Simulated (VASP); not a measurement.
# ZrTiN2 under changes of volume

One of the cells (11.347 Å³/atom); the others are scaled copies at fixed shape and fractional positions:

```
Zr Ti N
1.0
     3.17966    0.00000    0.00000
     0.00000    3.17966    0.00000
     0.00000    0.00000    4.48920
Zr Ti N
1 1 2
Direct
  0.00000 0.00000 0.00000
  0.50000 0.50000 0.50000
  0.50000 0.50000 0.00000
  0.00000 0.00000 0.50000
```

The cell comes from a database or a generator and needn't be the stable form of this composition.

```yaml
Program: VASP 6.6.1
Functional: PBE
Potentials_or_basis: VASP PAW PBE potentials, release 64 (Zr_sv, Ti_sv, N)
Cutoff: 520 eV
k_mesh: 8 × 8 × 6
Occupations: fermi-dirac, width 0.05 eV
Spin: no spin polarisation
```

```tsv
volume (Å³/atom)	energy over the lowest point (meV/atom)	pressure (GPa)
10.457	?	?
10.679	8.18	8.7
10.902	0.00	2.9
11.347	5.65	-6.9
11.569	18.01	-11.1
11.792	35.90	-14.8
```

Task: What does the run at 10.457 Å³/atom give?

Result: Energy over the lowest point 24.81 meV/atom; pressure 15.1 GPa.

Worked out: A Birch-Murnaghan fit of order 3 (a polynomial in V^(-2/3)) to the other rows has its minimum at 11.03 Å³/atom with B0 = V·E''(V) = 254 GPa and B' = 4.3 at fixed shape and positions, which overstates the stiffness. It gives 24.76 meV/atom at 10.457 Å³/atom, against the run's 24.81, and -dE/dV = 15.2 GPa, against 15.1.

Energies are extrapolated to zero smearing.

Time and hardware: 6 timed runs behind this (PBE equation of state; inputs of 4 atoms) took 93 s to 2.3 min of wall time each (median 1.9 min), on one MPI rank of AMD EPYC 7R43 (Zen 3). Launch command: `mpirun -np 1 vasp_std > vasp.out`. The hosts were shared with other jobs.
